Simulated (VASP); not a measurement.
# LiF (a cell with a defect) in VASP: notebook, part 2 of 2

VASP 6.6.1.

## 3. Single point, PBE0, collinear spin

File POSCAR:

```
LiF
1.0
   -4.0671287500      4.0671287500      4.0671287500
    4.0671287500     -4.0671287500      4.0671287500
    4.0671287500      4.0671287500     -4.0671287500
Li F
16 16
Direct
    0.0000000000      0.0000000000      0.0000000000
    0.0000000000      0.2500000000      0.7500000000
    0.0000000000      0.5000000000      0.5000000000
    0.0000000000      0.7500000000      0.2500000000
    0.2500000000      0.0000000000      0.7500000000
    0.2500000000      0.2500000000      0.5000000000
    0.2500000000      0.5000000000      0.2500000000
    0.2500000000      0.7500000000      0.0000000000
    0.5000000000      0.0000000000      0.5000000000
    0.5000000000      0.2500000000      0.2500000000
    0.5000000000      0.5000000000      0.0000000000
    0.5000000000      0.7500000000      0.7500000000
    0.7500000000      0.0000000000      0.2500000000
    0.7500000000      0.2500000000      0.0000000000
    0.7500000000      0.5000000000      0.7500000000
    0.7500000000      0.7500000000      0.5000000000
    0.0000000000      0.0000000000      0.5000000000
    0.0000000000      0.2500000000      0.2500000000
    0.0000000000      0.5000000000      0.0000000000
    0.0000000000      0.7500000000      0.7500000000
    0.2890447440      0.0780894880      0.2890447440
    0.2500000000      0.2500000000      0.0000000000
    0.2500000000      0.5000000000      0.7500000000
    0.2500000000      0.7500000000      0.5000000000
    0.5000000000      0.0000000000      0.0000000000
    0.5000000000      0.2500000000      0.7500000000
    0.4609552560      0.4219105120      0.4609552560
    0.5000000000      0.7500000000      0.2500000000
    0.7500000000      0.0000000000      0.7500000000
    0.7500000000      0.2500000000      0.5000000000
    0.7500000000      0.5000000000      0.2500000000
    0.7500000000      0.7500000000      0.0000000000
```

File INCAR.step1:

```
ALGO = Normal ; EDIFF = 1E-5
ENCUT = 520 ; GGA = PE
ISIF = 2 ; ISMEAR = -1
ISPIN = 2 ; LASPH = True
LCHARG = False ; LORBIT = 11
LREAL = Auto ; LUSENCCL = False
LWAVE = True ; MAGMOM = 0 0 0 0 0 0 0 0 0 0 0 0 0 0 0 0 0 0 0 0.01 0.52 0 0 0.01 0 0 0.52 0.01 0 0 0 0.01
NBANDS = 106 ; NELECT = 159.0
NELM = 150 ; NUPDOWN = 1.0
PREC = Accurate ; SIGMA = 0.01
```

File INCAR.step2:

```
AEXX = 0.25 ; ALGO = Normal
EDIFF = 1E-7 ; ENCUT = 520
GGA = PE ; ISIF = 2
ISMEAR = -1 ; ISPIN = 2
ISTART = 1 ; LASPH = True
LCHARG = False ; LHFCALC = True
LORBIT = 11 ; LREAL = Auto
LUSENCCL = False ; LWAVE = False
MAGMOM = 0 0 0 0 0 0 0 0 0 0 0 0 0 0 0 0 0 0 0 0.01 0.52 0 0 0.01 0 0 0.52 0.01 0 0 0 0.01 ; NBANDS = 106
NELECT = 159.0 ; NELM = 150
NUPDOWN = 1.0 ; PREC = Accurate
PRECFOCK = Fast ; SIGMA = 0.01
```

File KPOINTS:

```
k-points
0
Gamma
  1 1 1
```

Potentials or basis: VASP PAW PBE potentials, release 64 (Li_sv, F).

Launch:

```bash
$ cat potpaw_PBE.64/Li_sv/POTCAR potpaw_PBE.64/F/POTCAR > POTCAR
$ cp INCAR.step1 INCAR
$ mpirun -np 1 vasp_gam > vasp.out
$ cp INCAR.step2 INCAR
$ mpirun -np 1 vasp_gam > vasp.out
```

OUTCAR:

```text
AEXX = 0.25
   EDIFF = 1E-7
   ENCUT = 520
   GGA = PE
   ISIF = 2
   ISMEAR = -1
   ISPIN = 2
   ISTART = 1
   LASPH = True
   LHFCALC = True
   LORBIT = 11
   LREAL = Auto
   NELECT = 159.0
   NELM = 150
   NUPDOWN = 1.0
   PREC = Accurate
   PRECFOCK = Fast

 ion  position               nearest neighbor table
   1  0.000  0.000  0.000-  18 2.03  20 2.03  22 2.03  29 2.03  32 2.03  21 2.08
   2  0.000  0.250  0.750-  17 2.03  19 2.03  22 2.03  23 2.03  29 2.03  30 2.03
   3  0.000  0.500  0.500-  18 2.03  20 2.03  23 2.03  24 2.03  30 2.03  31 2.03
   4  0.000  0.750  0.250-  17 2.03  19 2.03  24 2.03  31 2.03  32 2.03
[... 497 lines left out ...]
      4.06713      0.00000      0.00000        -0.113270     -0.000000     -0.113270
      4.06713     -2.03356      2.03356         0.124498      0.000000     -0.931472
      2.03356      4.06713     -2.03356         0.113270      0.000000      0.113270
      2.03356      2.03356      0.00000         1.716731     -0.000000     -1.716731
[... 24 lines left out ...]
      0.00000      2.03356      4.06713         0.292273     -0.000000     -0.082370
      0.00000      0.00000      6.10069        -0.353066     -0.000000      0.353066
 -----------------------------------------------------------------------------------
    total drift:                                0.000034     -0.000000      0.000034

  FREE ENERGIE OF THE ION-ELECTRON SYSTEM (eV)
  ---------------------------------------------------
  free  energy   TOTEN  =      -188.3460448231 eV

  energy  without entropy=     -188.3460448231  energy(sigma->0) =     -188.34604482

 total charge

# of ion       s       p       d       tot
------------------------------------------
    1        2.011   0.043   0.000   2.054
    2        2.011   0.043   0.000   2.054
    3        2.011   0.043   0.000   2.055
    4        2.010   0.041   0.000   2.051
    5        2.011   0.043   0.000   2.055
    6        2.024   0.066   0.000   2.090
[... 24 lines left out ...]
   31        1.737   4.425   0.000   6.162
   32        1.737   4.416   0.000   6.154
--------------------------------------------------
tot         60.037  71.210   0.000 131.247

 magnetization (x)

# of ion       s       p       d       tot
------------------------------------------
    1       -0.000  -0.000   0.000  -0.000
    2       -0.000  -0.000   0.000  -0.000
    3       -0.000  -0.000   0.000  -0.000
    4       -0.000  -0.000   0.000  -0.001
    5       -0.000  -0.000   0.000  -0.000
    6       -0.001  -0.002   0.000  -0.003
[... 24 lines left out ...]
   31       -0.000  -0.000   0.000  -0.000
   32        0.000   0.018   0.000   0.018
--------------------------------------------------
tot          0.008   0.936   0.000   0.944
```

Run time: 6.9 min. Hardware: 1 × NVIDIA H100 80GB with 1 thread of AMD EPYC 7R13 (Zen 3), shared host; peak memory 1.4 GiB.

What came out:

```yaml
Free_energy: -188.3460 eV
Largest_force: 2.428 eV/Å
Net_moment: 1.00 μB per cell
Site_moments: Li -0.00; F -0.00, +0.00, +0.01, +0.02, +0.42 (each value once) μB
Valence_electrons_inside_the_program's_atomic_spheres: Li 2.05, 2.06, 2.09 (each value once); F 6.16, 6.15, 6.04 (each value once)
```

Forces on the atoms (eV/Å):
```
Li   0.199 -0.692  0.199
Li  -0.069  0.000  0.069
Li  -0.113  0.000 -0.113
Li   0.124  0.000 -0.931
Li   0.113  0.000  0.113
Li   1.717  0.000 -1.717
Li  -0.199 -0.692 -0.199
Li  -0.931  0.000  0.124
Li   0.199  0.692  0.199
Li  -1.717  0.000  1.717
Li  -0.113  0.000 -0.113
Li   0.931  0.000 -0.124
Li   0.113  0.000  0.113
Li   0.069  0.000 -0.069
Li  -0.199  0.692 -0.199
Li  -0.124  0.000  0.931
F   -0.292  0.000  0.082
F   -0.067  0.051  0.067
F    0.426  0.000  0.426
F    0.353  0.000 -0.353
F   -1.033  0.000 -1.033
F    0.067  0.051 -0.067
F   -0.082  0.000  0.292
F   -0.353  0.000  0.353
F    0.082  0.000 -0.292
F   -0.067 -0.051  0.067
F    1.033  0.000  1.033
F    0.353  0.000 -0.353
F   -0.426  0.000 -0.426
F    0.067 -0.051 -0.067
F    0.292  0.000 -0.082
F   -0.353  0.000  0.353
```

Caveat: the k points lie up to 1.09 Å⁻¹ apart, too coarse for converged energies, forces and pressures; the cell carries a net charge on a neutralising background, which shifts energy and pressure; the PAW data sets were made with another functional, which shifts forces and pressure a little; the total moment is fixed, so each spin has its own Fermi level and the state may be an excited one.
